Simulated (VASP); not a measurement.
## CrO2: energy above the lowest point against volume scale, fitted and tested on a withheld row

System: CrO2, 2 Cr and 4 O in the cell, space group P4_2/mnm. From the study “CrO2: structure and properties in VASP”.

Method: PBEsol, DFT+U (Cr d 4 eV), spin-polarised from a ferromagnetic start; plane waves and PAW (Cr_pv, O) (VASP 6.6.1). Settings shared by all rows: PAW datasets (Cr_pv, O), PAW release PBE 64, 5×5×7 k-mesh, ENCUT 520 eV, ISMEAR 0, SIGMA 0.05 eV, starting moments 2.41 2.41 -0.205 -0.205 -0.205 -0.205 μB. The run is spin-polarised, with a total moment of 4.00 μB a cell. The k-sampling is coarse for a metal, so the Fermi level, moments, pressures and the shape of the cell carry errors. Only a few collinear orders were tried, on the cell as listed. No search among competing phases was made, and a listed structure need not be the one stable at ambient conditions. All values are for a static lattice at zero temperature.

The table, with one value held back:

| volume scale | energy above the lowest point (meV/atom) |
| --- | --- |
| 0.94 | 28.84 |
| 0.96 | 12.57 |
| 0.98 | 3.23 |
| 1 | 0.00 |
| 1.02 | 2.22 |
| 1.04 | ? |
| 1.06 | 20.59 |

Fit the rows given and predict the energy above the lowest point at volume scale = 1.04.

**Law.** Energy against volume follows the Birch–Murnaghan form, which is a polynomial in the Eulerian strain: third order, a cubic in t = (V/1)^(−2/3) − 1. In symbols, E = c0 + c1 t + c2 t² + c3 t³, with energy above the lowest point in meV/atom.

**Fit.** Least squares on 6 rows gives c0 = 0.0024466, c1 = 29.4882, c2 = 15242.3 and c3 = 7526.88.

| volume scale | t | computed | fit | computed − fit |
| --- | --- | --- | --- | --- |
| 0.94 | 0.042113 | 28.84 | 28.839 | 0.001 |
| 0.96 | 0.027588 | 12.57 | 12.575 | -0.005 |
| 0.98 | 0.01356 | 3.23 | 3.224 | 0.006 |
| 1 | 0 | 0.00 | 0.002 | -0.002 |
| 1.02 | -0.013115 | 2.22 | 2.220 | 0.000 |
| 1.06 | -0.038101 | 20.59 | 20.590 | 0.000 |

The slope vanishes at t = -9.68e-4, so the minimum lies at V = 1 × (1 + t)^(−3/2) = 1.001.

Shape and fractional positions are held, so this modulus can lie above that of a cell free to relax.

**Prediction.** At volume scale = 1.04, t = -0.025808, so the law predicts 9.264 meV/atom. The computed value is 9.30 meV/atom, 0.036 above the prediction. The row lies between fitted rows, so this is an interpolation. The miss is 9.9 times the rms residual of the fit, 0.004.

Wall times in the study that this comes from, which may hold more runs than are used here (VASP, SCF, PBEsol+U, spin-polarised, CrO2, 6 atoms, k-mesh 5×5×7, cutoff 520 eV): 7 runs, 9.2 to 13 s each, on 8 MPI ranks of AMD EPYC 9R45 (Zen 5), shared host.

[Hosts, paths, dates, database ids (printed as entryN), source tags and the programs' standing remarks are cut or masked in the printed files.]

[A measured line is paired with the nearest computed mode of its activity, which favours agreement.]

[In band tables of VASP the shares of atoms and orbitals are scaled to a sum of 1 inside the atoms' spheres.]
